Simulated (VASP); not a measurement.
Mg3Rh7: single point with PBE

Mg3Rh7, a slab with vacuum:

```
Mg Rh
1.0
     2.75707    0.00000    0.00000
     0.00000    4.71380    0.00000
     0.00000    0.00000   23.71206
Mg Rh
3 7
Direct
  0.00000 0.66578 0.31629
  0.50000 0.16578 0.50000
  0.00000 0.66578 0.68371
  0.50000 0.17850 0.31629
  0.00000 0.99453 0.40669
  0.50000 0.49453 0.40960
  0.00000 0.67850 0.50000
  0.50000 0.49453 0.59040
  0.00000 0.99453 0.59331
  0.50000 0.17850 0.68371
```

The cell isn't the ideal one: the (0 1 0) slab of MgRh3, cut from the database cell, not relaxed.

| Item | Value |
| --- | --- |
| Program | VASP 6.6.1 |
| Task | single point |
| Functional | PBE |
| Potentials or basis | VASP PAW PBE potentials, release 64 (Mg, Rh_pv) |
| Cutoff | 520 eV |
| k mesh | 10 × 6 × 1 |
| Occupations | fermi-dirac, width 0.05 eV |
| Spin | no spin polarisation |
| Dipole correction | yes |
| Further INCAR settings | ALGO = Normal; EDIFF = 1e-07; NBANDS = 66 |

* Largest force: 0.611 eV/Å
* Band gap on the k mesh: none (metal or under the smearing width)

Forces in eV/Å, atoms in the order of the input:
```
Mg   0.000  0.101 -0.603
Mg   0.000 -0.001  0.000
Mg   0.000  0.101  0.603
Rh   0.000  0.025  0.307
Rh   0.000 -0.028 -0.111
Rh   0.000  0.056  0.006
Rh   0.000 -0.309  0.000
Rh   0.000  0.056 -0.006
Rh   0.000 -0.028  0.111
Rh   0.000  0.025 -0.307
```

Levels at points of the mesh, in eV from the Fermi level:
| k point | band 52 | band 53 | band 54 | band 55 | band 56 | band 57 | band 58 | band 59 | band 60 | band 61 |
| --- | --- | --- | --- | --- | --- | --- | --- | --- | --- | --- |
| (0.00, 0.00, 0.00) | -0.54 | -0.31 | -0.15 | -0.10 | 0.09 | 0.15 | 0.32 | 0.46 | 0.47 | 0.83 |
| (0.50, 0.00, 0.00) | -0.35 | 0.00 | 0.32 | 0.64 | 0.64 | 1.47 | 1.85 | 1.93 | 2.74 | 2.88 |
| (0.00, 0.50, 0.00) | -1.01 | -1.00 | -0.72 | -0.52 | -0.42 | -0.22 | -0.20 | -0.02 | 0.23 | 0.32 |
| (0.50, 0.50, 0.00) | 0.36 | 0.73 | 0.75 | 0.76 | 0.78 | 1.15 | 1.22 | 1.31 | 1.56 | 2.10 |

Run time: 14 min on 1 thread of Intel(R) Xeon(R) Platinum 8259CL CPU @ 2.50GHz (Skylake/Cascade Lake) (shared host), peak memory 0.62 GiB.
